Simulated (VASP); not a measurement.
# In2Ni3S2 (R-3m) in VASP: single point with PBEsol

Aim: the single point of In2Ni3S2 with PBEsol.

Everything below comes from runs of VASP 6.6.1. Logs are shortened: lines on timing, memory, paths and dates and some standing lists are left out, and cuts for length are marked.

**1. The structure**

It takes space group R-3m (No. 166, trigonal). The conventional cell has a = 5.320 Å, b = 5.320 Å, c = 13.392 Å, α = 90.00°, β = 90.00°, γ = 120.00°. In (site symmetry -3m) has 6 Ni at 2.66 Å and 2 S at 2.97 Å as nearest neighbours. In (site symmetry -3m) has 6 Ni at 2.71 Å as nearest neighbours. Ni (site symmetry 2/m) is surrounded by 2 S at 2.15 Å. S (site symmetry 3m) has 3 Ni at 2.15 Å as nearest neighbours.

The cell is a database's computed one.

**2. Single point, PBEsol**

INCAR

```
ALGO     = Fast           # electronic algorithm
EDIFF    = 1E-6           # SCF threshold, eV
ENCUT    = 520            # plane-wave cutoff, eV
GGA      = PS             # functional
ISIF     = 2              # what is computed and relaxed
ISMEAR   = 0              # smearing method
LASPH    = True           # aspherical terms in the spheres
LCHARG   = False          # write CHGCAR
LREAL    = False          # projectors in reciprocal space
LWAVE    = False          # write WAVECAR
NBANDS   = 43             # bands
NELM     = 100            # most SCF steps
PREC     = Accurate       # precision mode
SIGMA    = 0.1            # smearing width, eV
```

KPOINTS

```
k-points
0
Gamma
  9 9 9
```

POSCAR

```
In2Ni3S2
1.0
    2.6601239101      1.5358232555      4.4641236154
   -2.6601239101      1.5358232555      4.4641236154
    0.0000000000     -3.0716465111      4.4641236154
In Ni S
2 3 2
Direct
    0.5000000000      0.5000000000      0.5000000000
    0.0000000000      0.0000000000      0.0000000000
    0.5000000000      0.0000000000      0.0000000000
    0.0000000000      0.5000000000      0.0000000000
    0.0000000000      0.0000000000      0.5000000000
    0.7214908516      0.7214908516      0.7214908516
    0.2785091484      0.2785091484      0.2785091484
```

Potentials or basis: VASP PAW PBE potentials, release 64 (In_d, Ni, S).

The run is started by

```bash
$ cat potpaw_PBE.64/In_d/POTCAR potpaw_PBE.64/Ni/POTCAR potpaw_PBE.64/S/POTCAR > POTCAR
$ mpirun -np 1 vasp_std > vasp.out
```

OUTCAR:

```text
EDIFF = 1E-6
   ENCUT = 520
   GGA = PS
   ISIF = 2
   ISMEAR = 0
   LASPH = True
   LREAL = False
   NELM = 100
   PREC = Accurate

 ion  position               nearest neighbor table
   1  0.500  0.500  0.500-   3 2.66   4 2.66   3 2.66   4 2.66   5 2.66   5 2.66   6 2.97   7 2.97
                             2 3.80   2 3.80   2 3.80   2 3.80   2 3.80   2 3.80
   2  0.000  0.000  0.000-   5 2.71   5 2.71   3 2.71   4 2.71   4 2.71   3 2.71   6 3.16   7 3.16
                             6 3.16   7 3.16   6 3.16   7 3.16   1 3.80   1 3.80   1 3.80   1 3.80
   3  0.500  0.000  0.000-   6 2.15   7 2.15   1 2.66   5 2.66   1 2.66   5 2.66   4 2.66   4 2.66
                             2 2.71   2 2.71
   4  0.000  0.500  0.000-   6 2.15   7 2.15   1 2.66   5 2.66   5 2.66   1 2.66   3 2.66   3 2.66
                             2 2.71   2 2.71
   5  0.000  0.000  0.500-   6 2.15   7 2.15   3 2.66   4 2.66   4 2.66   3 2.66   1 2.66   1 2.66
                             2 2.71   2 2.71
   6  0.721  0.721  0.721-   5 2.15   4 2.15   3 2.15   1 2.97   2 3.16   2 3.16   2 3.16
   7  0.279  0.279  0.279-   5 2.15   4 2.15   3 2.15   1 2.97   2 3.16   2 3.16   2 3.16

  LATTYP: Found a trigonal (rhomboedric) cell.
 ALAT       =     5.4188017073
 COS(alpha) =     0.5180220044

  Lattice vectors:

 A1 = (   2.6601239101,   1.5358232555,   4.4641236154)
 A2 = (  -2.6601239101,   1.5358232555,   4.4641236154)
 A3 = (   0.0000000000,  -3.0716465111,   4.4641236154)

Analysis of symmetry for initial positions (statically):
=====================================================================
 Subroutine PRICEL returns:
 Original cell was already a primitive cell.

 Routine SETGRP: Setting up the symmetry group for a
 trigonal (rhombohedral) supercell.

 Subroutine GETGRP returns: Found 12 space group operations
 (whereof 12 operations were pure point group operations)
 out of a pool of 12 trial point group operations.

The static configuration has the point symmetry D_3d.

Analysis of symmetry for dynamics (positions and initial velocities):
=====================================================================
 Subroutine PRICEL returns:
 Original cell was already a primitive cell.

 Routine SETGRP: Setting up the symmetry group for a
 trigonal (rhombohedral) supercell.

 Subroutine GETGRP returns: Found 12 space group operations
 (whereof 12 operations were pure point group operations)
 out of a pool of 12 trial point group operations.

The dynamic configuration has the point symmetry D_3d.

 Subroutine INISYM returns: Found 12 space group operations
 (whereof 12 operations are pure point group operations),
 and found     1 'primitive' translations

----------------------------------------------------------------------------------------

                                     Primitive cell

  volume of cell :     109.4285

  direct lattice vectors                    reciprocal lattice vectors
     2.660123910  1.535823255  4.464123615     0.187961169  0.108519432  0.074669378
    -2.660123910  1.535823255  4.464123615    -0.187961169  0.108519432  0.074669378
     0.000000000 -3.071646511  4.464123615     0.000000000 -0.217038863  0.074669378

  length of vectors
     5.418801707  5.418801707  5.418801707     0.229524256  0.229524256  0.229524256

  position of ions in fractional coordinates (direct lattice)
     0.500000000  0.500000000  0.500000000
     0.000000000  0.000000000  0.000000000
     0.500000000  0.000000000  0.000000000
     0.000000000  0.500000000  0.000000000
     0.000000000  0.000000000  0.500000000
     0.721490852  0.721490852  0.721490852
     0.278509148  0.278509148  0.278509148

  ion indices of the primitive-cell ions
   primitive index   ion index
                 1           1
                 2           2
                 3           3
                 4           4
                 5           5
                 6           6
                 7           7

----------------------------------------------------------------------------------------

 KPOINTS: k-points

Automatic generation of k-mesh.
 Grid dimensions read from file:
 generate k-points for:    9    9    9

 Generating k-lattice:

  Cartesian coordinates                     Fractional coordinates (reciprocal lattice)
     0.020884574  0.012057715  0.008296598     0.111111111  0.000000000  0.000000000
    -0.020884574  0.012057715  0.008296598     0.000000000  0.111111111  0.000000000
     0.000000000 -0.024115429  0.008296598     0.000000000  0.000000000  0.111111111

  Length of vectors
     0.025502695  0.025502695  0.025502695

  Shift w.r.t. Gamma in fractional coordinates (k-lattice)
     0.000000000  0.000000000  0.000000000

 Subroutine IBZKPT returns following result:
 ===========================================

 Found     85 irreducible k-points:

 Following reciprocal coordinates:
            Coordinates               Weight
  0.000000  0.000000  0.000000      1.000000
  0.111111  0.000000  0.000000      6.000000
  0.222222  0.000000 -0.000000      6.000000
  0.333333  0.000000 -0.000000      6.000000
  0.444444  0.000000 -0.000000      6.000000
  0.111111  0.111111  0.000000      6.000000
[... 16 lines left out ...]
 -0.333333  0.333333  0.000000      6.000000
  0.444444  0.444444 -0.000000      6.000000
 [... further k-points ...]
   k-points           NKPTS =     85   k-points in BZ     NKDIM =     85   number of bands    NBANDS=     43
   number of dos      NEDOS =    301   number of ions     NIONS =      7
   total plane-waves  NPLWV =  64000
   dimension x,y,z NGX =    40 NGY =   40 NGZ =   40
   dimension x,y,z NGXF=    80 NGYF=   80 NGZF=   80
   ions per type =               2   3   2
   NGX,Y,Z   is equivalent  to a cutoff of  12.27, 12.27, 12.27 a.u.
   NGXF,Y,Z  is equivalent  to a cutoff of  24.54, 24.54, 24.54 a.u.
 SYSTEM =  unknown system
   PREC   = accura    normal or accurate (medium, high low for compatibility)
   ISTART =      0    job   : 0-new  1-cont  2-samecut
   ICHARG =      2    charge: 1-file 2-atom 10-const
   ISPIN  =      1    spin polarized calculation?
   LNONCOLLINEAR =      F non collinear calculations
   LSORBIT =      F    spin-orbit coupling
   LASPH  =      T    aspherical Exc in radial PAW
   ENCUT  =  520.0 eV  38.22 Ry    6.18 a.u.  10.08 10.08 10.08*2*pi/ulx,y,z
   NELM   =    100;   NELMIN=  2; NELMDL= -5     # of ELM steps
   EDIFF  = 0.1E-05   stopping-criterion for ELM
   LREAL  =      F    real-space projection
   EDIFFG = 0.1E-04   stopping-criterion for IOM
   NSW    =      0    number of steps for IOM
   IBRION =     -1    ionic relax: 0-MD 1-quasi-New 2-CG
   NFREE  =      0    steps in history (QN), initial steepest desc. (CG)
   ISIF   =      2    stress and relaxation
   ISYM   =      2    0-nonsym 1-usesym 2-fastsym
   POTIM  = 0.5000    time-step for ionic-motion
   TEBEG  =    0.0;   TEEND  =   0.0 temperature during run
   PSTRESS=    0.0 pullay stress
   NELECT =      68.0000    total number of electrons
   NUPDOWN=      -1.0000    fix difference up-down
   EMIN   =  10.00;   EMAX   =-10.00  energy-range for DOS
   EFERMI =   0.00;   METHOD = LEGACY
   ISMEAR =     0;   SIGMA  =   0.10  broadening in eV -4-tet -1-fermi 0-gaus
   EFERMI_NEDOS =   21; number of points for ismear=-14 and -15
   IALGO  =     68    algorithm
   IMIX   =      4    mixing-type and parameters
     AMIX     =   0.40;   BMIX     =  1.00
     AMIX_MAG =   1.60;   BMIX_MAG =  1.00
  volume/ion in A,a.u.               =      15.63       105.49
  Fermi-wavevector in a.u.,A,eV,Ry     =   1.397015  2.639975 26.553808  1.951650
  Thomas-Fermi vector in A             =   2.520312
   LORBIT       =      0    0 simple, 1 ext, 2 COOP (PROOUT), +10 PAW based schemes
   GGA     = PS    functional components
   LHFCALC =     F    Hartree Fock is set to
   AEXX    =    0.0000 exact exchange contribution
   IVDW    =     0    specifies the selected vdW correction
   LEPSILON=     F    determine dielectric tensor
   LRPA    =     F    only Hartree local field effects (RPA)
 non-spin polarized calculation
 RMM-DIIS sequential band-by-band and
 Gauss-broadening in eV      SIGMA  =   0.10
  energy-cutoff  :      520.00
  volume of cell :      109.43
 maximum number of plane-waves:      2965
   NGX = 21   NGY = 21   NGZ = 21

 number of electron      67.9999974 magnetization

 Free energy of the ion-electron system (eV)
  ---------------------------------------------------
  ext. energy  EPLUGINS =         0.00000000
  ---------------------------------------------------
  free energy    TOTEN  =       -36.48542945 eV

  energy without entropy =      -36.46892455  energy(sigma->0) =      -36.47717700

 E-fermi :   8.7577     XC(G=0): -11.7185

 val. band max:        8.7427777687   @ k =   0.3333   0.3333   0.2222
 cond. band min:       8.7672663013   @ k =  -0.4444   0.2222   0.1111
 fundamental gap:      0.0244885326
 Fermi energy:         8.7577343415

 k-point     1 :       0.0000    0.0000    0.0000
  band No.  band energies     occupation
      1      -6.2122      2.00000
      2      -5.8023      2.00000
      3      -5.8023      2.00000
      4      -5.7841      2.00000
      5      -5.7841      2.00000
      6      -5.7637      2.00000
[... 35 lines left out ...]
     42      13.7706      0.00000
     43      14.1649      0.00000

 k-point     2 :       0.1111    0.0000    0.0000
  band No.  band energies     occupation
      1      -6.1653      2.00000
      2      -5.8145      2.00000
      3      -5.7983      2.00000
      4      -5.7806      2.00000
      5      -5.7784      2.00000
      6      -5.7557      2.00000
[... 35 lines left out ...]
     42      13.9441      0.00000
     43      14.2352      0.00000

 k-point     3 :       0.2222    0.0000   -0.0000
  band No.  band energies     occupation
      1      -6.0499      2.00000
      2      -5.8506      2.00000
      3      -5.7888      2.00000
      4      -5.7646      2.00000
      5      -5.7619      2.00000
      6      -5.7320      2.00000
[... 35 lines left out ...]
     42      14.3747      0.00000
     43      14.5231      0.00000

 k-point     4 :       0.3333    0.0000   -0.0000
  band No.  band energies     occupation
      1      -5.9573      2.00000
      2      -5.8757      2.00000
      3      -5.7784      2.00000
      4      -5.7413      2.00000
      5      -5.7382      2.00000
      6      -5.7203      2.00000
[... 863 lines left out ...]
     42      13.9655      0.00000
     43      15.0289      0.00000

 k-point    23 :      -0.3333    0.3333    0.0000
  band No.  band energies     occupation
      1      -5.9837      2.00000
      2      -5.9054      2.00000
      3      -5.7356      2.00000
      4      -5.7292      2.00000
      5      -5.7165      2.00000
      6      -5.7093      2.00000
[... 35 lines left out ...]
     42      14.4036      0.00000
     43      15.0809      0.00000

 k-point    24 :       0.4444    0.4444   -0.0000
  band No.  band energies     occupation
      1      -6.0405      2.00000
      2      -5.7673      2.00000
      3      -5.7506      2.00000
      4      -5.7240      2.00000
      5      -5.7182      2.00000
      6      -5.6911      2.00000
[... 35 lines left out ...]
     42      14.3118      0.00000
     43      14.7300      0.00000

 [... further k-points ...]

------------------------ aborting loop because EDIFF is reached ----------------------------------------

  FORCE on cell =-STRESS in cart. coord.  units (eV):
  Direction    XX          YY          ZZ          XY          YZ          ZX
  --------------------------------------------------------------------------------------
  -------------------------------------------------------------------------------------
  Total        0.1251840      0.1251840      0.2022262      0.0000000     -0.0000000      0.0000000
  in kB        1.8328579      1.8328579      2.9608576      0.0000000     -0.0000000      0.0000000
  external PRESSURE =       2.2088578 kB  Pullay stress =       0.0000000 kB

 VOLUME and BASIS-vectors are now :
 -----------------------------------------------------------------------------
  energy-cutoff  :      520.00
  volume of cell :      109.43
      direct lattice vectors                 reciprocal lattice vectors
     2.660123910  1.535823255  4.464123615     0.187961169  0.108519432  0.074669378
    -2.660123910  1.535823255  4.464123615    -0.187961169  0.108519432  0.074669378
     0.000000000 -3.071646511  4.464123615     0.000000000 -0.217038863  0.074669378

 POSITION                                       TOTAL-FORCE (eV/Angst)
 -----------------------------------------------------------------------------------
      0.00000     -0.00000      6.69619         0.000000      0.000000     -0.000000
      0.00000      0.00000      0.00000         0.000000      0.000000      0.000000
      1.33006      0.76791      2.23206         0.000000     -0.000000      0.000000
     -1.33006      0.76791      2.23206        -0.000000      0.000000     -0.000000
      0.00000     -1.53582      2.23206        -0.000000     -0.000000      0.000000
      0.00000     -0.00000      9.66247         0.000000      0.000000     -0.012038
      0.00000     -0.00000      3.72990         0.000000     -0.000000      0.012038
 -----------------------------------------------------------------------------------
    total drift:                                0.000000      0.000000     -0.000000

  FREE ENERGIE OF THE ION-ELECTRON SYSTEM (eV)
  ---------------------------------------------------
  free  energy   TOTEN  =       -36.4854294500 eV

  energy  without entropy=      -36.4689245502  energy(sigma->0) =      -36.47717700
```

It took 3.6 min on 1 thread of Intel Xeon 6975P-C (Granite Rapids), shared host; peak memory 0.48 GiB.

Results:

```yaml
Free_energy: -36.4854 eV
Pressure: 0.2 GPa
Largest_force: 0.012 eV/Å
Band_gap_on_the_k_mesh: none (metal or under the smearing width)
```

Forces on the atoms (eV/Å):
```
In   0.000  0.000  0.000
In   0.000  0.000  0.000
Ni   0.000  0.000  0.000
Ni   0.000  0.000  0.000
Ni   0.000  0.000  0.000
S    0.000  0.000 -0.012
S    0.000  0.000  0.012
```

Caveat: the PAW data sets were made with another functional, which shifts forces and pressure a little; the run has no spin polarisation.
